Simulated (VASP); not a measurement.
# Ga2Cu (P4/mmm) in VASP: further runs, part 2 of 2

VASP 6.6.1.

**3. Single point, PBEsol**

Input file INCAR:

```
PREC = Accurate ; ENCUT = 520
EDIFF = 1E-6 ; ISMEAR = 0
SIGMA = 0.1 ; LREAL = F
LASPH = T ; NELM = 100
ALGO = Normal ; ISIF = 2
LWAVE = F ; LCHARG = T
GGA = PS ; LELF = T
LVHAR = T ; NBANDS = 26
```

Input file KPOINTS:

```
regular mesh
0
Gamma
  8 8 4
```

Input file POSCAR:

```
Ga2Cu
1.0
    2.7878312946      0.0000000000      0.0000000000
    0.0000000000      2.7878312946      0.0000000000
    0.0000000000      0.0000000000      5.7637891138
Ga Cu
2 1
Direct
    0.5000000000      0.5000000000      0.2838937834
    0.5000000000      0.5000000000      0.7161062166
    0.0000000000      0.0000000000      0.0000000000
```

Potentials or basis: VASP PAW PBE potentials, release 64 (Ga_d, Cu).

Run with:

```console
$ cat potpaw_PBE.64/Ga_d/POTCAR potpaw_PBE.64/Cu/POTCAR > POTCAR
$ mpirun -np 1 vasp_std > vasp.out
```

OUTCAR:

```text
PREC = Accurate
   ENCUT = 520
   EDIFF = 1E-6
   ISMEAR = 0
   LREAL = F
   LASPH = T
   NELM = 100
   ISIF = 2
   GGA = PS

 ion  position               nearest neighbor table
   1  0.500  0.500  0.284-   2 2.49   3 2.56   3 2.56   3 2.56   3 2.56
   2  0.500  0.500  0.716-   1 2.49   3 2.56   3 2.56   3 2.56   3 2.56
   3  0.000  0.000  0.000-   1 2.56   2 2.56   1 2.56   2 2.56   1 2.56   2 2.56   1 2.56   2 2.56

  LATTYP: Found a simple tetragonal cell.
 ALAT       =     2.7878312946
 C/A-ratio  =     2.0674813160

  Lattice vectors:

 A1 = (   2.7878312946,   0.0000000000,   0.0000000000)
 A2 = (   0.0000000000,   2.7878312946,   0.0000000000)
 A3 = (   0.0000000000,   0.0000000000,   5.7637891138)

Analysis of symmetry for initial positions (statically):
=====================================================================
 Subroutine PRICEL returns:
 Original cell was already a primitive cell.

 Routine SETGRP: Setting up the symmetry group for a
 simple tetragonal supercell.

 Subroutine GETGRP returns: Found 16 space group operations
 (whereof 16 operations were pure point group operations)
[... 164 lines left out ...]
  free energy    TOTEN  =       -11.34573555 eV

  energy without entropy =      -11.33993663  energy(sigma->0) =      -11.34283609

 E-fermi :   7.0449     XC(G=0): -12.0571

 val. band max:        7.0181487248   @ k =   0.2500   0.1250   0.5000
 cond. band min:       7.1117216849   @ k =   0.5000   0.3750   0.2500
 fundamental gap:      0.0935729601
 Fermi energy:         7.0448569545

 k-point     1 :       0.0000    0.0000    0.0000
  band No.  band energies     occupation
      1      -8.2973      2.00000
      2      -8.2889      2.00000
      3      -8.2394      2.00000
      4      -7.9716      2.00000
      5      -7.9716      2.00000
      6      -7.9410      2.00000
[... 685 lines left out ...]
     25      17.2297      0.00000
     26      17.7356      0.00000

 [... further k-points ...]

------------------------ aborting loop because EDIFF is reached ----------------------------------------

  FORCE on cell =-STRESS in cart. coord.  units (eV):
  Direction    XX          YY          ZZ          XY          YZ          ZX
  --------------------------------------------------------------------------------------
  -------------------------------------------------------------------------------------
  Total        0.1398384      0.1398384      0.1871033      0.0000000      0.0000000     -0.0000000
  in kB        5.0014508      5.0014508      6.6919237      0.0000000      0.0000000     -0.0000000
  external PRESSURE =       5.5649418 kB  Pullay stress =       0.0000000 kB

 VOLUME and BASIS-vectors are now :
 -----------------------------------------------------------------------------
  energy-cutoff  :      520.00
  volume of cell :       44.80
      direct lattice vectors                 reciprocal lattice vectors
     2.787831295  0.000000000  0.000000000     0.358701763  0.000000000  0.000000000
     0.000000000  2.787831295  0.000000000     0.000000000  0.358701763  0.000000000
     0.000000000  0.000000000  5.763789114     0.000000000  0.000000000  0.173496979

 POSITION                                       TOTAL-FORCE (eV/Angst)
 -----------------------------------------------------------------------------------
      1.39392      1.39392      1.63630         0.000000     -0.000000      0.004305
      1.39392      1.39392      4.12749         0.000000      0.000000     -0.004305
      0.00000      0.00000      0.00000         0.000000     -0.000000      0.000000
 -----------------------------------------------------------------------------------
    total drift:                                0.000000     -0.000000      0.000000

  FREE ENERGIE OF THE ION-ELECTRON SYSTEM (eV)
  ---------------------------------------------------
  free  energy   TOTEN  =       -11.3457355452 eV

  energy  without entropy=      -11.3399366329  energy(sigma->0) =      -11.34283609
```

OSZICAR:

```text
N       E                     dE             d eps       ncg     rms          rms(c)
DAV:   1     0.230546300451E+03    0.23055E+03   -0.17740E+04  2572   0.273E+03
DAV:   2     0.104650790409E+02   -0.22008E+03   -0.21217E+03  2380   0.444E+02
DAV:   3    -0.128394311320E+02   -0.23305E+02   -0.22971E+02  2690   0.136E+02
DAV:   4    -0.132958229331E+02   -0.45639E+00   -0.45498E+00  2896   0.207E+01
DAV:   5    -0.133082247198E+02   -0.12402E-01   -0.12400E-01  3048   0.349E+00    0.127E+01
DAV:   6    -0.146776086983E+02   -0.13694E+01   -0.34625E+01  3002   0.115E+02    0.105E+01
DAV:   7    -0.114398440482E+02    0.32378E+01   -0.85854E+00  3240   0.644E+01    0.209E+00
DAV:   8    -0.114319556373E+02    0.78884E-02   -0.18026E+00  3480   0.240E+01    0.244E+00
DAV:   9    -0.113445780242E+02    0.87378E-01   -0.43086E-01  3240   0.120E+01    0.125E-01
DAV:  10    -0.113457169879E+02   -0.11390E-02   -0.17781E-02  2698   0.108E+00    0.455E-02
DAV:  11    -0.113457417368E+02   -0.24749E-04   -0.51053E-04  3428   0.181E-01    0.250E-02
DAV:  12    -0.113457344895E+02    0.72473E-05   -0.53150E-05  2962   0.121E-01    0.521E-03
DAV:  13    -0.113457355308E+02   -0.10413E-05   -0.65101E-06  2140   0.170E-02    0.874E-04
DAV:  14    -0.113457355452E+02   -0.14407E-07   -0.23444E-07  1418   0.703E-03
   1 F= -.11345736E+02 E0= -.11342836E+02  d E =-.579891E-02
```

stdout:

```text
POSCAR found type information on POSCAR GaCu
 POSCAR found :  2 types and       3 ions
 scaLAPACK will be used
 -----------------------------------------------------------------------------
|                                                                             |
|                                                                             |
|     You enforced a specific xc type in the INCAR file but a different       |
|     I HOPE YOU KNOW WHAT YOU ARE DOING!                                     |
|                                                                             |
 -----------------------------------------------------------------------------

 LDA part: xc-table for (Slater+PW92), standard interpolation
 POSCAR, INCAR and KPOINTS ok, starting setup
 FFT: planning ... GRIDC
 FFT: planning ... GRID_SOFT
 FFT: planning ... GRID
 WAVECAR not read
 entering main loop
```

It took 28 s on 1 thread of Intel Xeon Platinum 8559C (Emerald Rapids), shared host; peak memory 0.2 GiB.

What came out:

```
Free energy            : -11.3457 eV
Pressure               : 0.6 GPa
Largest force          : 0.004 eV/Å
Band gap on the k mesh : none (metal or under the smearing width)
```

Forces on the atoms (eV/Å):
```
Ga   0.000  0.000  0.004
Ga   0.000  0.000 -0.004
Cu   0.000  0.000  0.000
```

Stress tensor (GPa, compression positive):
```
0.50 0.00 0.00
0.00 0.50 0.00
0.00 0.00 0.67
```

Levels at points of the mesh, in eV from the Fermi level:
| k point | band 16 | band 17 | band 18 | band 19 | band 20 | band 21 |
| --- | --- | --- | --- | --- | --- | --- |
| (0.00, 0.00, 0.00) | -3.64 | -3.55 | -3.27 | 6.02 | 6.66 | 6.66 |
| (0.50, 0.00, 0.00) | -3.51 | -2.61 | -2.54 | -2.54 | -0.88 | 1.92 |
| (0.50, 0.50, 0.00) | -2.35 | -2.35 | -1.71 | 1.51 | 2.30 | 2.46 |
| (0.00, 0.00, 0.50) | -3.64 | -3.27 | -1.63 | 0.75 | 7.71 | 7.71 |
| (0.50, 0.00, 0.50) | -3.72 | -3.65 | -3.51 | -2.25 | 3.53 | 3.80 |
| (0.50, 0.50, 0.50) | -2.11 | -1.35 | -1.35 | 0.19 | 0.19 | 0.97 |

Caveat: the PAW data sets were made with another functional, which shifts forces and pressure a little.
